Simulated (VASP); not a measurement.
# MgAu3 (Pm-3m) in VASP: a series of runs, part 2 of 2

VASP 6.6.1. Earlier steps stand in the parts before.

## (4) Relaxation of cell and atoms, r2SCAN

The input, POSCAR:

```
MgAu3
1.0
    4.1065273200      0.0000000000      0.0000000000
    0.0000000000      4.1065273200      0.0000000000
    0.0000000000      0.0000000000      4.1065273200
Mg Au
1 3
Direct
    0.0000000000      0.0000000000      0.0000000000
    0.5000000000      0.5000000000      0.0000000000
    0.5000000000      0.0000000000      0.5000000000
    0.0000000000      0.5000000000      0.5000000000
```

The input, INCAR.step1:

```
SYSTEM = MgAu3
PREC = Accurate
ENCUT = 600
ISMEAR = 0
SIGMA = 0.1
LREAL = .FALSE.
LASPH = .TRUE.
NELM = 100
GGA = PE
ALGO = Normal
EDIFF = 1E-4
LWAVE = .TRUE.
LCHARG = .FALSE.
```

The input, INCAR.step2:

```
SYSTEM = MgAu3
PREC = Accurate
ENCUT = 600
EDIFF = 1E-6
ISMEAR = 0
SIGMA = 0.1
LREAL = .FALSE.
LASPH = .TRUE.
NELM = 100
ALGO = Normal
ISIF = 3
LWAVE = .FALSE.
LCHARG = .FALSE.
METAGGA = R2SCAN
LMIXTAU = .TRUE.
IBRION = 2
NSW = 100
EDIFFG = -0.005
ISTART = 1
```

The input, KPOINTS:

```
Automatic mesh
0
G
  10 10 10
  0 0 0
```

Potentials or basis: VASP PAW PBE potentials, release 64 (Mg, Au).

The run is started by

```sh
> cat potpaw_PBE.64/Mg/POTCAR potpaw_PBE.64/Au/POTCAR > POTCAR
> cp INCAR.step1 INCAR
> mpirun -np 1 vasp_std > vasp.out
> cp INCAR.step2 INCAR
> mpirun -np 1 vasp_std > vasp.out
```

OUTCAR:

```text
SYSTEM = MgAu3
   PREC = Accurate
   ENCUT = 600
   EDIFF = 1E-6
   ISMEAR = 0
   LREAL = .FALSE.
   LASPH = .TRUE.
   NELM = 100
   ISIF = 3
   METAGGA = R2SCAN
   IBRION = 2
   NSW = 100
   EDIFFG = -0.005
   ISTART = 1

 ion  position               nearest neighbor table
   1  0.000  0.000  0.000-   2 2.90   3 2.90   4 2.90   3 2.90   4 2.90   2 2.90   4 2.90   4 2.90
                             2 2.90   3 2.90   3 2.90   2 2.90
   2  0.500  0.500  0.000-   1 2.90   3 2.90   4 2.90   3 2.90   4 2.90   1 2.90   3 2.90   3 2.90
                             1 2.90   4 2.90   4 2.90   1 2.90
   3  0.500  0.000  0.500-   1 2.90   2 2.90   4 2.90   1 2.90   2 2.90   2 2.90   4 2.90   2 2.90
                             1 2.90   4 2.90   1 2.90   4 2.90
   4  0.000  0.500  0.500-   1 2.90   2 2.90   3 2.90   1 2.90   2 2.90   1 2.90   3 2.90   1 2.90
                             2 2.90   3 2.90   2 2.90   3 2.90

  LATTYP: Found a simple cubic cell.
 ALAT       =     4.1065273200

  Lattice vectors:

 A1 = (   4.1065273200,   0.0000000000,   0.0000000000)
 A2 = (   0.0000000000,   4.1065273200,   0.0000000000)
 A3 = (   0.0000000000,   0.0000000000,   4.1065273200)

Analysis of symmetry for initial positions (statically):
=====================================================================
 Subroutine PRICEL returns:
 Original cell was already a primitive cell.

 Routine SETGRP: Setting up the symmetry group for a
 simple cubic supercell.

 Subroutine GETGRP returns: Found 48 space group operations
 (whereof 48 operations were pure point group operations)
 out of a pool of 48 trial point group operations.

The static configuration has the point symmetry O_h .

Analysis of symmetry for dynamics (positions and initial velocities):
=====================================================================
 Subroutine PRICEL returns:
 Original cell was already a primitive cell.

 Routine SETGRP: Setting up the symmetry group for a
 simple cubic supercell.

 Subroutine GETGRP returns: Found 48 space group operations
[... 131 lines left out ...]
   LORBIT       =      0    0 simple, 1 ext, 2 COOP (PROOUT), +10 PAW based schemes
   METAGGA = R2SCAN    functional components
   LHFCALC =     F    Hartree Fock is set to
   AEXX    =    0.0000 exact exchange contribution
   IVDW    =     0    specifies the selected vdW correction
   LEPSILON=     F    determine dielectric tensor
   LRPA    =     F    only Hartree local field effects (RPA)
 conjugate gradient relaxation of ions
 non-spin polarized calculation
 Gauss-broadening in eV      SIGMA  =   0.10
  energy-cutoff  :      600.00
  volume of cell :       69.25
 maximum number of plane-waves:      2360
 NGX is ok and might be reduce to    36
   NGX = 17   NGY = 17   NGZ = 17

--------------------------------------- Ionic step        1  -------------------------------------------

 number of electron      35.0000007 magnetization

 Free energy of the ion-electron system (eV)
  ---------------------------------------------------
  ext. energy  EPLUGINS =         0.00000000
  ---------------------------------------------------
  free energy    TOTEN  =      -157.52031986 eV

  energy without entropy =     -157.51535635  energy(sigma->0) =     -157.51783810

------------------------ aborting loop because EDIFF is reached ----------------------------------------

  FORCE on cell =-STRESS in cart. coord.  units (eV):
  Direction    XX          YY          ZZ          XY          YZ          ZX
  --------------------------------------------------------------------------------------
  -------------------------------------------------------------------------------------
  Total       -0.0413367     -0.0413367     -0.0413367     -0.0000000      0.0000000     -0.0000000
  in kB       -0.9563612     -0.9563612     -0.9563612     -0.0000000      0.0000000     -0.0000000
  external PRESSURE =      -0.9563612 kB  Pullay stress =       0.0000000 kB
[... 63 lines left out ...]
--------------------------------------- Ionic step        3  -------------------------------------------

 number of electron      35.0000007 magnetization

 Free energy of the ion-electron system (eV)
  ---------------------------------------------------
  ext. energy  EPLUGINS =         0.00000000
  ---------------------------------------------------
  free energy    TOTEN  =      -157.52033565 eV

  energy without entropy =     -157.51535491  energy(sigma->0) =     -157.51784528

 E-fermi :   8.0903     XC(G=0): -12.6898

 val. band max:        8.0417296722   @ k =   0.3000   0.3000   0.3000
 cond. band min:       8.1411471407   @ k =   0.2000   0.2000   0.2000
 fundamental gap:      0.0994174685
 Fermi energy:         8.0902542342

 k-point     1 :       0.0000    0.0000    0.0000
  band No.  band energies     occupation
      1      -1.8598      2.00000
      2       0.7070      2.00000
      3       1.3856      2.00000
      4       1.3856      2.00000
      5       1.3856      2.00000
      6       1.4750      2.00000
[... 565 lines left out ...]
     20      13.3536      0.00000
     21      13.7005      0.00000

 [... further k-points ...]
[... 5 lines left out ...]
  --------------------------------------------------------------------------------------
  -------------------------------------------------------------------------------------
  Total        0.0085609      0.0085609      0.0085609      0.0000000      0.0000000     -0.0000000
  in kB        0.1982200      0.1982200      0.1982200      0.0000000      0.0000000     -0.0000000
  external PRESSURE =       0.1982200 kB  Pullay stress =       0.0000000 kB
[... 19 lines left out ...]
  FREE ENERGIE OF THE ION-ELECTRON SYSTEM (eV)
  ---------------------------------------------------
  free  energy   TOTEN  =      -157.5203356465 eV

  energy  without entropy=     -157.5153549067  energy(sigma->0) =     -157.51784528

 reached required accuracy - stopping structural energy minimisation
```

OSZICAR.step1:

```text
N       E                     dE             d eps       ncg     rms          rms(c)
DAV:   1     0.228328006306E+03    0.22833E+03   -0.18890E+04  2360   0.173E+03
DAV:   2    -0.697512176697E+01   -0.23530E+03   -0.22553E+03  2619   0.332E+02
DAV:   3    -0.139010761485E+02   -0.69260E+01   -0.67789E+01  2786   0.533E+01
DAV:   4    -0.139735007419E+02   -0.72425E-01   -0.72382E-01  2472   0.559E+00
DAV:   5    -0.139741803738E+02   -0.67963E-03   -0.67960E-03  2707   0.589E-01    0.128E+01
DAV:   6    -0.128199858512E+02    0.11542E+01   -0.42658E+00  2497   0.165E+01    0.827E+00
DAV:   7    -0.127722375194E+02    0.47748E-01   -0.85649E-02  2481   0.202E+00    0.457E+00
DAV:   8    -0.127545241110E+02    0.17713E-01   -0.16955E-02  2530   0.703E-01    0.176E-01
DAV:   9    -0.127544466821E+02    0.77429E-04   -0.62753E-04  2344   0.148E-01
   1 F= -.12754447E+02 E0= -.12751721E+02  d E =-.545158E-02
```

Wall time 3.7 min (1 thread of Intel Xeon 6975P-C (Granite Rapids), shared host); peak memory 0.29 GiB.

Results:

| Item | Value |
| --- | --- |
| Free energy | -157.5203 eV |
| Relaxed volume | 17.30 Å³/atom |
| Relaxed cell | a = 4.105 Å, b = 4.105 Å, c = 4.105 Å, α = 90.00°, β = 90.00°, γ = 90.00° |
| Space group after relaxing (to 0.1 Å) | Pm-3m (No. 221) |
| Energy gained by relaxing | 0.0 meV/atom |
| Ionic steps | 3 |
| Pressure after relaxing | 0.0 GPa |
| Band gap on the k mesh | zero (an odd number of electrons rules out a gap without spin polarisation) |

Final structure:
```
CELL_PARAMETERS angstrom
4.10546 0.00000 0.00000
0.00000 4.10546 0.00000
0.00000 0.00000 4.10546
ATOMIC_POSITIONS crystal
Mg 0.00000 0.00000 0.00000
Au 0.50000 0.50000 0.00000
Au 0.50000 0.00000 0.50000
Au 0.00000 0.50000 0.50000
```

Levels at points of the mesh, in eV from the Fermi level:
```
           k point  band 15  band 16  band 17  band 18  band 19  band 20
(0.00, 0.00, 0.00)    -2.21    -2.21     0.57     0.57     0.57     4.26
(0.50, 0.00, 0.00)    -3.92    -3.21    -2.20     4.39     4.39     4.58
(0.50, 0.50, 0.00)    -3.79    -3.74    -1.54    -0.80    -0.80     7.15
(0.50, 0.50, 0.50)    -2.55    -1.53    -1.53    -1.53    -1.00     1.54
```

Caveat: the PAW data sets were made with another functional, which shifts forces and pressure a little; spin-orbit coupling is left out, which moves the levels of the heavy elements.
